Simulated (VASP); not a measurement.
# Sr3Hg (Pm-3m) in VASP: notebook

Sr3Hg is run at these levels: PBEsol; tasks: single point.

Everything below comes from runs of VASP 6.6.1. Logs are shortened: lines on timing, memory, paths and dates and some standing lists are left out, and cuts for length are marked.

### 1 The cell of the first run

The structure is cubic, space group Pm-3m (No. 221). Conventional cell: a = 5.323 Å, b = 5.323 Å, c = 5.323 Å, α = 90.00°, β = 90.00°, γ = 90.00°. Sr (site symmetry 4/mmm) has 8 Sr at 3.76 Å and 4 Hg at 3.76 Å within 4.9 Å. Within 4.9 Å of Hg (site symmetry m-3m) lie 12 Sr at 3.76 Å.

### 2 Single point, PBEsol

Input file INCAR:

```
SYSTEM = Sr3Hg
ALGO     = Normal         ! electronic algorithm
EDIFF    = 1E-7           ! SCF threshold, eV
ENCUT    = 520            ! plane-wave cutoff, eV
GGA      = PS             ! functional
ISIF     = 2              ! what is computed and relaxed
ISMEAR   = 1              ! smearing method
LASPH    = .True.         ! aspherical terms in the spheres
LCHARG   = .False.        ! write CHGCAR
LREAL    = .False.        ! projectors in reciprocal space
LWAVE    = .False.        ! write WAVECAR
NBANDS   = 29             ! bands
NELM     = 100            ! most SCF steps
PREC     = Accurate       ! precision mode
SIGMA    = 0.1            ! smearing width, eV
```

Input file KPOINTS:

```
k-points
0
Gamma
  4 4 4
  0 0 0
```

Input file POSCAR:

```
Sr3Hg
1.0
    5.3227429773      0.0000000000      0.0000000000
    0.0000000000      5.3227429773      0.0000000000
    0.0000000000      0.0000000000      5.3227429773
Sr Hg
3 1
Direct
    0.5000000000      0.5000000000      0.0000000000
    0.5000000000      0.0000000000      0.5000000000
    0.0000000000      0.5000000000      0.5000000000
    0.0000000000      0.0000000000      0.0000000000
```

Potentials or basis: VASP PAW PBE potentials, release 64 (Sr_sv, Hg).

Run with:

```bash
$ cat potpaw_PBE.64/Sr_sv/POTCAR potpaw_PBE.64/Hg/POTCAR > POTCAR
$ mpirun -np 1 vasp_std > vasp.out
```

OUTCAR:

```text
SYSTEM = Sr3Hg
   EDIFF = 1E-7
   ENCUT = 520
   GGA = PS
   ISIF = 2
   ISMEAR = 1
   LASPH = .True.
   LREAL = .False.
   NELM = 100
   PREC = Accurate

 ion  position               nearest neighbor table
   1  0.500  0.500  0.000-   2 3.76   3 3.76   4 3.76   2 3.76   3 3.76   2 3.76   4 3.76   2 3.76
                             3 3.76   4 3.76   3 3.76   4 3.76
   2  0.500  0.000  0.500-   1 3.76   3 3.76   4 3.76   1 3.76   4 3.76   1 3.76   3 3.76   1 3.76
                             3 3.76   4 3.76   4 3.76   3 3.76
   3  0.000  0.500  0.500-   1 3.76   2 3.76   4 3.76   1 3.76   4 3.76   2 3.76   4 3.76   4 3.76
                             1 3.76   2 3.76   1 3.76   2 3.76
   4  0.000  0.000  0.000-   1 3.76   2 3.76   3 3.76   2 3.76   3 3.76   1 3.76   3 3.76   3 3.76
                             1 3.76   2 3.76   2 3.76   1 3.76

  LATTYP: Found a simple cubic cell.
 ALAT       =     5.3227429773

  Lattice vectors:

 A1 = (   5.3227429773,   0.0000000000,   0.0000000000)
 A2 = (   0.0000000000,   5.3227429773,   0.0000000000)
 A3 = (   0.0000000000,   0.0000000000,   5.3227429773)

Analysis of symmetry for initial positions (statically):
=====================================================================
 Subroutine PRICEL returns:
 Original cell was already a primitive cell.

 Routine SETGRP: Setting up the symmetry group for a
 simple cubic supercell.

 Subroutine GETGRP returns: Found 48 space group operations
 (whereof 48 operations were pure point group operations)
 out of a pool of 48 trial point group operations.

The static configuration has the point symmetry O_h .

Analysis of symmetry for dynamics (positions and initial velocities):
=====================================================================
 Subroutine PRICEL returns:
 Original cell was already a primitive cell.

 Routine SETGRP: Setting up the symmetry group for a
 simple cubic supercell.

 Subroutine GETGRP returns: Found 48 space group operations
 (whereof 48 operations were pure point group operations)
 out of a pool of 48 trial point group operations.

The dynamic configuration has the point symmetry O_h .

 Subroutine INISYM returns: Found 48 space group operations
 (whereof 48 operations are pure point group operations),
 and found     1 'primitive' translations

----------------------------------------------------------------------------------------

                                     Primitive cell

  volume of cell :     150.8018

  direct lattice vectors                    reciprocal lattice vectors
     5.322742977  0.000000000  0.000000000     0.187873058  0.000000000  0.000000000
     0.000000000  5.322742977  0.000000000     0.000000000  0.187873058  0.000000000
     0.000000000  0.000000000  5.322742977     0.000000000  0.000000000  0.187873058

  length of vectors
     5.322742977  5.322742977  5.322742977     0.187873058  0.187873058  0.187873058

  position of ions in fractional coordinates (direct lattice)
     0.500000000  0.500000000  0.000000000
     0.500000000  0.000000000  0.500000000
     0.000000000  0.500000000  0.500000000
     0.000000000  0.000000000  0.000000000

  ion indices of the primitive-cell ions
   primitive index   ion index
                 1           1
                 2           2
                 3           3
                 4           4

----------------------------------------------------------------------------------------

 KPOINTS: k-points

Automatic generation of k-mesh.
 Grid dimensions read from file:
 generate k-points for:    4    4    4

 Generating k-lattice:

  Cartesian coordinates                     Fractional coordinates (reciprocal lattice)
     0.046968264  0.000000000  0.000000000     0.250000000  0.000000000  0.000000000
     0.000000000  0.046968264  0.000000000     0.000000000  0.250000000  0.000000000
     0.000000000  0.000000000  0.046968264     0.000000000  0.000000000  0.250000000

  Length of vectors
     0.046968264  0.046968264  0.046968264

  Shift w.r.t. Gamma in fractional coordinates (k-lattice)
     0.000000000  0.000000000  0.000000000

 Subroutine IBZKPT returns following result:
 ===========================================

 Found     10 irreducible k-points:

 Following reciprocal coordinates:
            Coordinates               Weight
  0.000000  0.000000  0.000000      1.000000
  0.250000  0.000000  0.000000      6.000000
  0.500000  0.000000  0.000000      3.000000
  0.250000  0.250000  0.000000     12.000000
  0.500000  0.250000  0.000000     12.000000
  0.500000  0.500000  0.000000      3.000000
  0.250000  0.250000  0.250000      8.000000
  0.500000  0.250000  0.250000     12.000000
  0.500000  0.500000  0.250000      6.000000
  0.500000  0.500000  0.500000      1.000000
   k-points           NKPTS =     10   k-points in BZ     NKDIM =     10   number of bands    NBANDS=     29
   number of dos      NEDOS =    301   number of ions     NIONS =      4
   total plane-waves  NPLWV =  64000
   dimension x,y,z NGX =    40 NGY =   40 NGZ =   40
   dimension x,y,z NGXF=    80 NGYF=   80 NGZF=   80
   ions per type =               3   1
   NGX,Y,Z   is equivalent  to a cutoff of  12.49, 12.49, 12.49 a.u.
   NGXF,Y,Z  is equivalent  to a cutoff of  24.99, 24.99, 24.99 a.u.
 SYSTEM =  Sr3Hg
   PREC   = accura    normal or accurate (medium, high low for compatibility)
   ISTART =      0    job   : 0-new  1-cont  2-samecut
   ICHARG =      2    charge: 1-file 2-atom 10-const
   ISPIN  =      1    spin polarized calculation?
   LNONCOLLINEAR =      F non collinear calculations
   LSORBIT =      F    spin-orbit coupling
   LASPH  =      T    aspherical Exc in radial PAW
   ENCUT  =  520.0 eV  38.22 Ry    6.18 a.u.   9.90  9.90  9.90*2*pi/ulx,y,z
   NELM   =    100;   NELMIN=  2; NELMDL= -5     # of ELM steps
   EDIFF  = 0.1E-06   stopping-criterion for ELM
   LREAL  =      F    real-space projection
   EDIFFG = 0.1E-05   stopping-criterion for IOM
   NSW    =      0    number of steps for IOM
   IBRION =     -1    ionic relax: 0-MD 1-quasi-New 2-CG
   NFREE  =      0    steps in history (QN), initial steepest desc. (CG)
   ISIF   =      2    stress and relaxation
   ISYM   =      2    0-nonsym 1-usesym 2-fastsym
   POTIM  = 0.5000    time-step for ionic-motion
   TEBEG  =    0.0;   TEEND  =   0.0 temperature during run
   PSTRESS=    0.0 pullay stress
   NELECT =      42.0000    total number of electrons
   NUPDOWN=      -1.0000    fix difference up-down
   EMIN   =  10.00;   EMAX   =-10.00  energy-range for DOS
   EFERMI =   0.00;   METHOD = LEGACY
   ISMEAR =     1;   SIGMA  =   0.10  broadening in eV -4-tet -1-fermi 0-gaus
   EFERMI_NEDOS =   21; number of points for ismear=-14 and -15
   IALGO  =     38    algorithm
   IMIX   =      4    mixing-type and parameters
     AMIX     =   0.40;   BMIX     =  1.00
     AMIX_MAG =   1.60;   BMIX_MAG =  1.00
  volume/ion in A,a.u.               =      37.70       254.42
  Fermi-wavevector in a.u.,A,eV,Ry     =   1.069110  2.020325 15.551410  1.142996
  Thomas-Fermi vector in A             =   2.204779
   LORBIT       =      0    0 simple, 1 ext, 2 COOP (PROOUT), +10 PAW based schemes
   GGA     = PS    functional components
   LHFCALC =     F    Hartree Fock is set to
   AEXX    =    0.0000 exact exchange contribution
   IVDW    =     0    specifies the selected vdW correction
   LEPSILON=     F    determine dielectric tensor
   LRPA    =     F    only Hartree local field effects (RPA)
 non-spin polarized calculation
 Methfessel and Paxton  Order N= 1 SIGMA  =   0.10
  energy-cutoff  :      520.00
  volume of cell :      150.80
 maximum number of plane-waves:      4076
 NGX is ok and might be reduce to    40
   NGX = 19   NGY = 19   NGZ = 19

 number of electron      42.0000003 magnetization

 Free energy of the ion-electron system (eV)
  ---------------------------------------------------
  ext. energy  EPLUGINS =         0.00000000
  ---------------------------------------------------
  free energy    TOTEN  =        -6.65069167 eV

  energy without entropy =       -6.64242030  energy(sigma->0) =       -6.64793455

 E-fermi :   2.4185     XC(G=0):  -8.7191

 val. band max:        2.4164174048   @ k =   0.5000   0.5000   0.2500
 cond. band min:       2.4237181844   @ k =   0.5000   0.2500   0.2500
 fundamental gap:      0.0073007796
 Fermi energy:         2.4184586509

 k-point     1 :       0.0000    0.0000    0.0000
  band No.  band energies     occupation
      1     -33.7429      2.00000
      2     -33.6687      2.00000
      3     -33.6687      2.00000
      4     -15.9827      2.00000
      5     -15.9827      2.00000
      6     -15.9827      2.00000
[... 21 lines left out ...]
     28       5.3243      0.00000
     29       6.4525      0.00000

 k-point     2 :       0.2500    0.0000    0.0000
  band No.  band energies     occupation
      1     -33.7334      2.00000
      2     -33.6782      2.00000
      3     -33.6686      2.00000
      4     -15.9475      2.00000
      5     -15.9475      2.00000
      6     -15.9272      2.00000
[... 21 lines left out ...]
     28       5.2955      0.00000
     29       5.9917      0.00000

 k-point     3 :       0.5000    0.0000    0.0000
  band No.  band energies     occupation
      1     -33.7181      2.00000
      2     -33.6934      2.00000
      3     -33.6685      2.00000
      4     -15.8995      2.00000
      5     -15.8995      2.00000
      6     -15.7999      2.00000
[... 21 lines left out ...]
     28       4.9286      0.00000
     29       5.5667      0.00000

 k-point     4 :       0.2500    0.2500    0.0000
  band No.  band energies     occupation
      1     -33.7250      2.00000
      2     -33.6810      2.00000
      3     -33.6740      2.00000
      4     -15.9718      2.00000
      5     -15.9099      2.00000
      6     -15.8446      2.00000
[... 149 lines left out ...]
     28       5.7148      0.00000
     29       5.7592      0.00000

 k-point     9 :       0.5000    0.5000    0.2500
  band No.  band energies     occupation
      1     -33.6931      2.00000
      2     -33.6931      2.00000
      3     -33.6931      2.00000
      4     -16.0706      2.00000
      5     -15.9462      2.00000
      6     -15.8865      2.00000
[... 21 lines left out ...]
     28       5.3015      0.00000
     29       5.7441      0.00000

 k-point    10 :       0.5000    0.5000    0.5000
  band No.  band energies     occupation
      1     -33.6930      2.00000
      2     -33.6930      2.00000
      3     -33.6930      2.00000
      4     -16.1428      2.00000
      5     -15.9439      2.00000
      6     -15.9439      2.00000
[... 21 lines left out ...]
     28       4.9678      0.00000
     29       6.0059      0.00000

------------------------ aborting loop because EDIFF is reached ----------------------------------------

  FORCE on cell =-STRESS in cart. coord.  units (eV):
  Direction    XX          YY          ZZ          XY          YZ          ZX
  --------------------------------------------------------------------------------------
  -------------------------------------------------------------------------------------
  Total        0.2676595      0.2676595      0.2676595      0.0000000      0.0000000      0.0000000
  in kB        2.8437190      2.8437190      2.8437190      0.0000000      0.0000000      0.0000000
  external PRESSURE =       2.8437190 kB  Pullay stress =       0.0000000 kB

 VOLUME and BASIS-vectors are now :
 -----------------------------------------------------------------------------
  energy-cutoff  :      520.00
  volume of cell :      150.80
      direct lattice vectors                 reciprocal lattice vectors
     5.322742977  0.000000000  0.000000000     0.187873058  0.000000000  0.000000000
     0.000000000  5.322742977  0.000000000     0.000000000  0.187873058  0.000000000
     0.000000000  0.000000000  5.322742977     0.000000000  0.000000000  0.187873058

 POSITION                                       TOTAL-FORCE (eV/Angst)
 -----------------------------------------------------------------------------------
      2.66137      2.66137      0.00000         0.000000      0.000000      0.000000
      2.66137      0.00000      2.66137         0.000000      0.000000      0.000000
      0.00000      2.66137      2.66137         0.000000      0.000000      0.000000
      0.00000      0.00000      0.00000         0.000000      0.000000      0.000000
 -----------------------------------------------------------------------------------
    total drift:                                0.000000     -0.000000     -0.000000

  FREE ENERGIE OF THE ION-ELECTRON SYSTEM (eV)
  ---------------------------------------------------
  free  energy   TOTEN  =        -6.6506916690 eV

  energy  without entropy=       -6.6424203050  energy(sigma->0) =       -6.64793455
```

It took 50 s on 1 thread of Intel Xeon Platinum 8375C at 2.90GHz (Ice Lake), shared host; peak memory 0.26 GiB.

What came out:

* Free energy: -6.6507 eV
* Pressure: 0.3 GPa
* Band gap on the k mesh: zero (band 21 reaches 2.84 eV, above the bottom of band 22 at 2.32 eV)

Levels at points of the mesh, in eV from the Fermi level:
```
           k point  band 18  band 19  band 20  band 21  band 22  band 23  band 24  band 25
(0.00, 0.00, 0.00)    -5.66    -1.95     0.28     0.28     0.77     0.77     0.77     1.20
(0.50, 0.00, 0.00)    -4.84    -2.68    -0.43     0.18     0.18     1.04     1.45     1.80
(0.50, 0.50, 0.00)    -4.49    -1.58    -1.58    -0.60     0.05     1.12     1.26     1.26
(0.50, 0.50, 0.50)    -4.62    -0.52    -0.52    -0.52    -0.06    -0.06    -0.06     0.97
```

Caveat: the PAW data sets were made with another functional, which shifts forces and pressure a little; spin-orbit coupling is left out, which moves the levels of the heavy elements.

### 3 Single point, PBEsol

This run uses another cell than the first one, of 38.75 Å³/atom, 1.028 times its volume.

Input file INCAR:

```
  PREC = Accurate
  ENCUT = 520
  EDIFF = 1E-6
  ISMEAR = 1
  SIGMA = 0.1
  LREAL = F
  LASPH = T
  NELM = 80
  ALGO = Normal
  ISIF = 2
  LWAVE = F
  LCHARG = F
  GGA = PS
  NBANDS = 29
```

Input file KPOINTS:

```
Automatic mesh
0
Gamma
  4 4 4
```

Input file POSCAR:

```
Sr3Hg
1.0
    5.3715782096      0.0000000000      0.0000000000
    0.0000000000      5.3715782096      0.0000000000
    0.0000000000      0.0000000000      5.3715782096
Sr Hg
3 1
Direct
    0.5000000000      0.5000000000      0.0000000000
    0.5000000000      0.0000000000      0.5000000000
    0.0000000000      0.5000000000      0.5000000000
    0.0000000000      0.0000000000      0.0000000000
```

Potentials or basis: VASP PAW PBE potentials, release 64 (Sr_sv, Hg).

Run with:

```bash
$ cat potpaw_PBE.64/Sr_sv/POTCAR potpaw_PBE.64/Hg/POTCAR > POTCAR
$ mpirun -np 1 vasp_std > vasp.out
```

Wall time 40 s (1 thread of Intel Xeon Platinum 8375C at 2.90GHz (Ice Lake), shared host); peak memory 0.25 GiB.

It converged, with:

| Property | Result |
| --- | --- |
| Free energy | -6.6522 eV |
| Pressure | -0.2 GPa |
| Band gap on the k mesh | zero (band 21 reaches 2.72 eV, above the bottom of band 22 at 2.22 eV) |

Levels at points of the mesh, in eV from the Fermi level:
| k point | band 17 | band 18 | band 19 | band 20 | band 21 | band 22 | band 23 | band 24 | band 25 | band 26 |
| --- | --- | --- | --- | --- | --- | --- | --- | --- | --- | --- |
| (0.00, 0.00, 0.00) | -6.80 | -5.59 | -1.92 | 0.28 | 0.28 | 0.79 | 0.79 | 0.79 | 1.15 | 1.15 |
| (0.50, 0.00, 0.00) | -6.76 | -4.79 | -2.66 | -0.39 | 0.20 | 0.20 | 1.05 | 1.42 | 1.68 | 1.82 |
| (0.50, 0.50, 0.00) | -6.73 | -4.45 | -1.57 | -1.57 | -0.65 | 0.09 | 1.10 | 1.27 | 1.27 | 2.15 |
| (0.50, 0.50, 0.50) | -6.74 | -4.55 | -0.53 | -0.53 | -0.53 | -0.08 | -0.08 | -0.08 | 0.88 | 2.52 |

Caveat: the PAW data sets were made with another functional, which shifts forces and pressure a little; spin-orbit coupling is left out, which moves the levels of the heavy elements.

(Continued in part 2 of 2.)
